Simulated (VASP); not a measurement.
# Al16CN14 (a cell with a defect) in VASP: further runs

The runs below take Al16CN14 (a cell with a defect) through single point, with PBE.

All numbers are computed with VASP 6.6.1; they aren't measurements. Logs are shortened: lines on timing, memory, paths and dates and some standing lists are left out, and cuts for length are marked.

**1. The cell of the first run**

The cell holds a defect, 31 atoms: a = 6.260 Å, b = 6.260 Å, c = 10.035 Å, α = 90.00°, β = 90.00°, γ = 120.00°.

**2. Single point, PBE, collinear spin**

INCAR reads:

```
SYSTEM = Al16CN14
  PREC = Accurate
  ENCUT = 520
  EDIFF = 1E-6
  ISMEAR = 0
  SIGMA = 0.01
  LREAL = Auto
  LASPH = .True.
  NELM = 150
  ALGO = Normal
  ISIF = 2
  LWAVE = .False.
  LCHARG = .False.
  ISPIN = 2
  MAGMOM = 0.02 0 0 0 0.02 0 0 0 0 0 0 0 0.01 0 0 0 0.02 0.02 0.02 0 0.02 0.02 0 0 0.06 0 0 0.02 0.02 0.01 0.07
  LORBIT = 11
  NUPDOWN = 1.0
  GGA = PE
  NELECT = 121.0
  NBANDS = 86
```

KPOINTS reads:

```
Automatic mesh
0
Gamma
  1 1 1
  0.25 0.25 0.25
```

POSCAR reads:

```
Al16CN14
1.0
    6.2595139086      0.0000000608      0.0000000000
   -3.1297570086      5.4208980308      0.0000000000
    0.0000000000      0.0000000000     10.0348065900
Al N C
16 14 1
Direct
    0.3392806134      0.1837749053      0.2566508480
    0.1654842030      0.3322542007      0.4999944561
    0.3378681973      0.1733417223      0.7468773761
    0.1616246394      0.3317494193      0.9991327021
    0.3381835624      0.6577813581      0.2580969525
    0.1719260508      0.8365334452      0.5031719014
    0.3374763851      0.6638702424      0.7463234274
    0.1644976528      0.8326085318      0.9596914856
    0.8265602128      0.1648938007      0.2530021536
    0.6746508134      0.3365694327      0.5005200145
    0.8344326807      0.1668438569      0.7494970591
    0.6642180721      0.3301216157      0.9970488950
    0.7976632666      0.6485936838      0.2538513424
    0.6739242196      0.8393859982      0.5004014158
    0.8297098598      0.6643892876      0.7425667337
    0.6647430824      0.8352263896      0.9965018134
    0.3373431836      0.1699634435      0.4403623997
    0.1611048318      0.3306420701      0.1897690416
    0.3307929126      0.1711289440      0.9401908654
    0.1681473466      0.3317909716      0.6890474451
    0.3362050722      0.6708206900      0.4420401632
    0.3313936035      0.6639653208      0.9392594794
    0.1725604471      0.8346628456      0.6984052681
    0.8338817488      0.1691361126      0.4394161889
    0.6576682979      0.3256133022      0.1853463696
    0.8312837838      0.1676877831      0.9393345433
    0.6685675030      0.3300339514      0.6913961945
    0.6595766405      0.8332221571      0.1853022278
    0.8259685078      0.6643064852      0.9396742311
    0.6687118698      0.8345150528      0.6910622463
    0.8423361714      0.6736106466      0.4385014454
```

Potentials or basis: VASP PAW PBE potentials, release 64 (Al, N, C).

The run is started by

```
> cat potpaw_PBE.64/Al/POTCAR potpaw_PBE.64/N/POTCAR potpaw_PBE.64/C/POTCAR > POTCAR
> mpirun -np 1 vasp_std > vasp.out
```

OUTCAR:

```text
SYSTEM = Al16CN14
   PREC = Accurate
   ENCUT = 520
   EDIFF = 1E-6
   ISMEAR = 0
   LREAL = Auto
   LASPH = .True.
   NELM = 150
   ISIF = 2
   ISPIN = 2
   LORBIT = 11
   NUPDOWN = 1.0
   GGA = PE
   NELECT = 121.0

 ion  position               nearest neighbor table
   1  0.339  0.184  0.257-  17 1.85  25 1.87  18 1.89  13 2.89   5 2.97   2 3.00  10 3.05   6 3.11
                             9 3.11   4 3.13  12 3.15   9 3.15   5 3.29
   2  0.165  0.332  0.500-  20 1.90  24 1.90  17 1.91  21 1.93   5 3.00   1 3.00   7 3.06   3 3.06
                            11 3.08  14 3.08   9 3.09  10 3.09   6 3.12   6 3.14  10 3.17  14 3.18
   3  0.338  0.173  0.747-  20 1.87  27 1.88  23 1.90  19 1.94   8 2.82   6 3.05   2 3.06  12 3.07
                             7 3.07  10 3.07  15 3.08   4 3.11  11 3.13  11 3.13  15 3.18   7 3.19
   4  0.162  0.332  0.999-  19 1.88  26 1.89  22 1.90  18 1.91  11 3.07  12 3.11  16 3.11   7 3.11
                             3 3.11   9 3.13   1 3.13   5 3.14  16 3.15   8 3.15  12 3.15   8 3.16
   5  0.338  0.658  0.258-  21 1.85  28 1.89  18 1.90  13 2.91   1 2.97   2 3.00  14 3.04   6 3.09
                             9 3.12   4 3.14   9 3.15  16 3.17   1 3.29  13 3.36
   6  0.172  0.837  0.503-  21 1.89  31 1.90  17 1.91  23 1.96  15 3.04   3 3.05   7 3.05   5 3.09
                             1 3.11  10 3.12   2 3.12  14 3.13  14 3.13   2 3.14  10 3.14  13 3.22
   7  0.337  0.664  0.746-  30 1.88  23 1.88  20 1.89  22 1.94   8 2.83   6 3.05   2 3.06  14 3.07
                             3 3.07  16 3.07  15 3.08   4 3.11  11 3.13  11 3.13  15 3.18   3 3.19
   8  0.164  0.833  0.960-  22 1.83  19 1.85  29 1.85   3 2.82   7 2.83  15 2.84  12 3.14  16 3.14
                             4 3.15  16 3.16   4 3.16  12 3.16
   9  0.827  0.165  0.253-  24 1.87  25 1.91  18 1.92  28 1.92  10 3.04  14 3.05   2 3.09   1 3.11
                             5 3.12  13 3.12  12 3.12   4 3.13  16 3.13  13 3.15   5 3.15   1 3.15
  10  0.675  0.337  0.501-  24 1.87  27 1.92  17 1.93  31 1.93  13 3.01  15 3.01   9 3.04   1 3.05
                            11 3.07   3 3.07   2 3.09  14 3.11   6 3.12   6 3.14  14 3.15   2 3.17
  11  0.834  0.167  0.749-  27 1.88  30 1.89  26 1.91  20 1.91  16 3.06  14 3.07   4 3.07  10 3.07
                            12 3.07   2 3.08   3 3.13   7 3.13  15 3.13   7 3.13  15 3.13   3 3.13
  12  0.664  0.330  0.997-  26 1.88  25 1.89  19 1.90  29 1.90   3 3.07  11 3.07  16 3.10  13 3.11
                             4 3.11   9 3.12  15 3.13   8 3.14   1 3.15   4 3.15  16 3.16   8 3.16
  13  0.798  0.649  0.254-  31 1.87  28 1.89  25 1.89   1 2.89   5 2.91  10 3.01  14 3.01  12 3.11
                            16 3.11   9 3.12   9 3.15   6 3.22   5 3.36
  14  0.674  0.839  0.500-  24 1.89  30 1.91  31 1.92  21 1.92  13 3.01  15 3.02   5 3.04   9 3.05
                            11 3.07   7 3.07   2 3.08  10 3.11   6 3.13   6 3.13  10 3.15   2 3.18
  15  0.830  0.664  0.743-  30 1.87  27 1.88  23 1.91  29 1.98   8 2.84  10 3.01  14 3.02   6 3.04
                             3 3.08   7 3.08  11 3.13  11 3.13  12 3.13  16 3.13   7 3.18   3 3.18
  16  0.665  0.835  0.997-  29 1.89  26 1.89  28 1.89  22 1.90  11 3.06   7 3.07  12 3.10   4 3.11
                            13 3.11  15 3.13   9 3.13   8 3.14   4 3.15   8 3.16  12 3.16   5 3.17
  17  0.337  0.170  0.440-   1 1.85   2 1.91   6 1.91  10 1.93
  18  0.161  0.331  0.190-   1 1.89   5 1.90   4 1.91   9 1.92
  19  0.331  0.171  0.940-   8 1.85   4 1.88  12 1.90   3 1.94
[... 267 lines left out ...]
      6      -7.7184      1.00000
[... 439 lines left out ...]
     71      12.5522      0.00000
     72      12.6420      0.00000
 Fermi energy:         6.3499479007

 spin component 2

 k-point     1 :       0.2500    0.2500    0.2500
  band No.  band energies     occupation
      1      -8.7374      1.00000
      2      -8.3092      1.00000
      3      -8.1764      1.00000
      4      -8.0435      1.00000
      5      -7.7785      1.00000
      6      -7.6956      1.00000
[... 439 lines left out ...]
     71      12.5764      0.00000
     72      12.6711      0.00000
 [bands above 72 left out]

------------------------ aborting loop because EDIFF is reached ----------------------------------------

  FORCE on cell =-STRESS in cart. coord.  units (eV):
  Direction    XX          YY          ZZ          XY          YZ          ZX
  --------------------------------------------------------------------------------------
  -------------------------------------------------------------------------------------
  Total       -3.2543310     -5.5216342     -1.0631343     -1.0819165      0.9351984      1.5953315
  in kB      -15.3126886    -25.9810895     -5.0023936     -5.0907700      4.4004132      7.5065548
  external PRESSURE =     -15.4320572 kB  Pullay stress =       0.0000000 kB

 VOLUME and BASIS-vectors are now :
 -----------------------------------------------------------------------------
  energy-cutoff  :      520.00
  volume of cell :      340.50
      direct lattice vectors                 reciprocal lattice vectors
     6.259513909  0.000000061  0.000000000     0.159756813  0.092235641  0.000000000
    -3.129757009  5.420898031  0.000000000    -0.000000002  0.184471279  0.000000000
     0.000000000  0.000000000 10.034806590     0.000000000  0.000000000  0.099653141

 POSITION                                       TOTAL-FORCE (eV/Angst)
 -----------------------------------------------------------------------------------
      1.54856      0.99623      2.57544        -0.100850     -0.092096      0.040247
     -0.00402      1.80112      5.01735        -0.130968      0.055803     -0.009818
      1.57237      0.93967      7.49477         0.098857     -0.075378     -0.001005
     -0.02660      1.79838     10.02610        -0.108569      0.073510      0.047237
      0.05817      3.56577      2.58995         0.078313     -0.045676     -0.142354
     -1.54197      4.53476      5.04923        -0.105661      0.120142      0.005427
[... 23 lines left out ...]
      1.57398      4.52382      6.93468        -0.198477      0.100760      0.029995
      3.16438      3.65157      4.40028         0.152678     -0.126947      0.040915
 -----------------------------------------------------------------------------------
    total drift:                                0.005215      0.001054     -0.004135

  FREE ENERGIE OF THE ION-ELECTRON SYSTEM (eV)
  ---------------------------------------------------
  free  energy   TOTEN  =      -232.2888099858 eV

  energy  without entropy=     -232.2888099858  energy(sigma->0) =     -232.28880999

 total charge

# of ion       s       p       d       tot
------------------------------------------
    1        0.381   0.401   0.000   0.782
    2        0.370   0.422   0.000   0.791
    3        0.374   0.433   0.000   0.807
    4        0.370   0.427   0.000   0.797
    5        0.379   0.394   0.000   0.773
    6        0.380   0.433   0.000   0.813
[... 23 lines left out ...]
   30        1.231   2.619   0.000   3.850
   31        0.869   1.657   0.000   2.526
--------------------------------------------------
tot         24.164  44.972   0.000  69.136

 magnetization (x)

# of ion       s       p       d       tot
------------------------------------------
    1        0.008   0.025   0.000   0.033
    2        0.000   0.001   0.000   0.001
    3        0.000   0.001   0.000   0.001
    4       -0.000  -0.000   0.000  -0.000
    5        0.008   0.027   0.000   0.035
    6        0.003   0.001   0.000   0.004
[... 23 lines left out ...]
   30        0.000   0.008   0.000   0.008
   31        0.003   0.063   0.000   0.066
--------------------------------------------------
tot          0.033   0.311   0.000   0.343
```

OSZICAR:

```text
N       E                     dE             d eps       ncg     rms          rms(c)
DAV:   1     0.485673783222E+03    0.48567E+03   -0.55198E+04  2064   0.126E+03
DAV:   2    -0.214248023473E+03   -0.69992E+03   -0.67140E+03  2552   0.256E+02
DAV:   3    -0.268162847500E+03   -0.53915E+02   -0.53543E+02  2512   0.742E+01
DAV:   4    -0.268987499004E+03   -0.82465E+00   -0.82249E+00  2584   0.998E+00
DAV:   5    -0.269001994401E+03   -0.14495E-01   -0.14484E-01  2712   0.131E+00    0.332E+01
DAV:   6    -0.232586825483E+03    0.36415E+02   -0.14108E+02  2400   0.329E+01    0.117E+01
DAV:   7    -0.232482335888E+03    0.10449E+00   -0.54050E+00  2432   0.706E+00    0.776E+00
DAV:   8    -0.232293787279E+03    0.18855E+00   -0.71689E-01  2520   0.318E+00    0.165E+00
DAV:   9    -0.232286502072E+03    0.72852E-02   -0.11505E-01  2568   0.113E+00    0.834E-01
DAV:  10    -0.232286667510E+03   -0.16544E-03   -0.11051E-02  2456   0.359E-01    0.500E-01
DAV:  11    -0.232288698460E+03   -0.20309E-02   -0.72400E-03  2368   0.282E-01    0.148E-01
DAV:  12    -0.232288607453E+03    0.91007E-04   -0.10920E-03  2872   0.191E-01    0.774E-02
DAV:  13    -0.232288798708E+03   -0.19126E-03   -0.83370E-04  2360   0.941E-02    0.378E-02
DAV:  14    -0.232288803008E+03   -0.43000E-05   -0.78098E-05  2784   0.407E-02    0.178E-02
DAV:  15    -0.232288810649E+03   -0.76416E-05   -0.41052E-05  2440   0.212E-02    0.136E-02
DAV:  16    -0.232288809986E+03    0.66367E-06   -0.37198E-06  2160   0.100E-02
   1 F= -.23228881E+03 E0= -.23228881E+03  d E =-.261258E-16  mag=     1.0000
```

stdout:

```text
POSCAR found type information on POSCAR AlN C
 POSCAR found :  3 types and      31 ions
 scaLAPACK will be used
 LDA part: xc-table for (Slater+PW92), standard interpolation
 POSCAR, INCAR and KPOINTS ok, starting setup
 FFT: planning ... GRIDC
 FFT: planning ... GRID_SOFT
 FFT: planning ... GRID
 WAVECAR not read
 entering main loop
 the old and the new charge density differ
 old charge density:   122.00000 new  121.00000
    0.332E+01
```

Wall time 20 min (1 thread of Intel Xeon Platinum 8259CL at 2.50GHz (Skylake/Cascade Lake), shared host); peak memory 0.69 GiB.

Results:

```
Free energy                                           : -232.2888 eV
Largest force                                         : 0.265 eV/Å
Net moment                                            : 1.00 μB per cell
Site moments                                          : Al +0.03, +0.00, -0.00, +0.04, +0.01 (each value once); N +0.01, +0.03, +0.00, -0.00 (each value once); C +0.07 μB
Valence electrons inside the program's atomic spheres : Al 0.78, 0.79, 0.81, 0.80, 0.77, 0.82, 0.83 (each value once); N 3.83, 3.82, 3.84, 3.85, 3.86 (each value once); C 2.53
```

Forces in eV/Å, atoms in the order of the input:
```
Al  -0.101 -0.092  0.040
Al  -0.131  0.056 -0.010
Al   0.099 -0.075 -0.001
Al  -0.109  0.074  0.047
Al   0.078 -0.046 -0.142
Al  -0.106  0.120  0.005
Al   0.126 -0.089 -0.015
Al  -0.201  0.074  0.005
Al   0.163 -0.089  0.009
Al  -0.136  0.026 -0.004
Al   0.143 -0.068  0.014
Al  -0.103  0.075 -0.061
Al   0.043  0.127  0.004
Al  -0.123  0.089  0.005
Al   0.129 -0.067  0.032
Al  -0.102  0.052  0.052
N    0.153 -0.123  0.130
N   -0.053  0.152  0.035
N    0.149 -0.092 -0.051
N   -0.184  0.120  0.011
N    0.170 -0.068 -0.045
N    0.203 -0.157  0.069
N   -0.185  0.103 -0.015
N    0.168 -0.078 -0.008
N    0.040  0.005 -0.064
N    0.156 -0.091 -0.005
N   -0.198  0.121 -0.044
N   -0.217  0.001  0.006
N    0.173 -0.034 -0.070
N   -0.198  0.101  0.030
C    0.153 -0.127  0.041
```

Caveat: the k points lie up to 1.16 Å⁻¹ apart; the cell carries a net charge on a neutralising background, which shifts energy and pressure; the cell is charged against a uniform background, so pressure and absolute levels hang on convention; the total moment is fixed, so each spin has its own Fermi level.

[end of part 1 of 2]
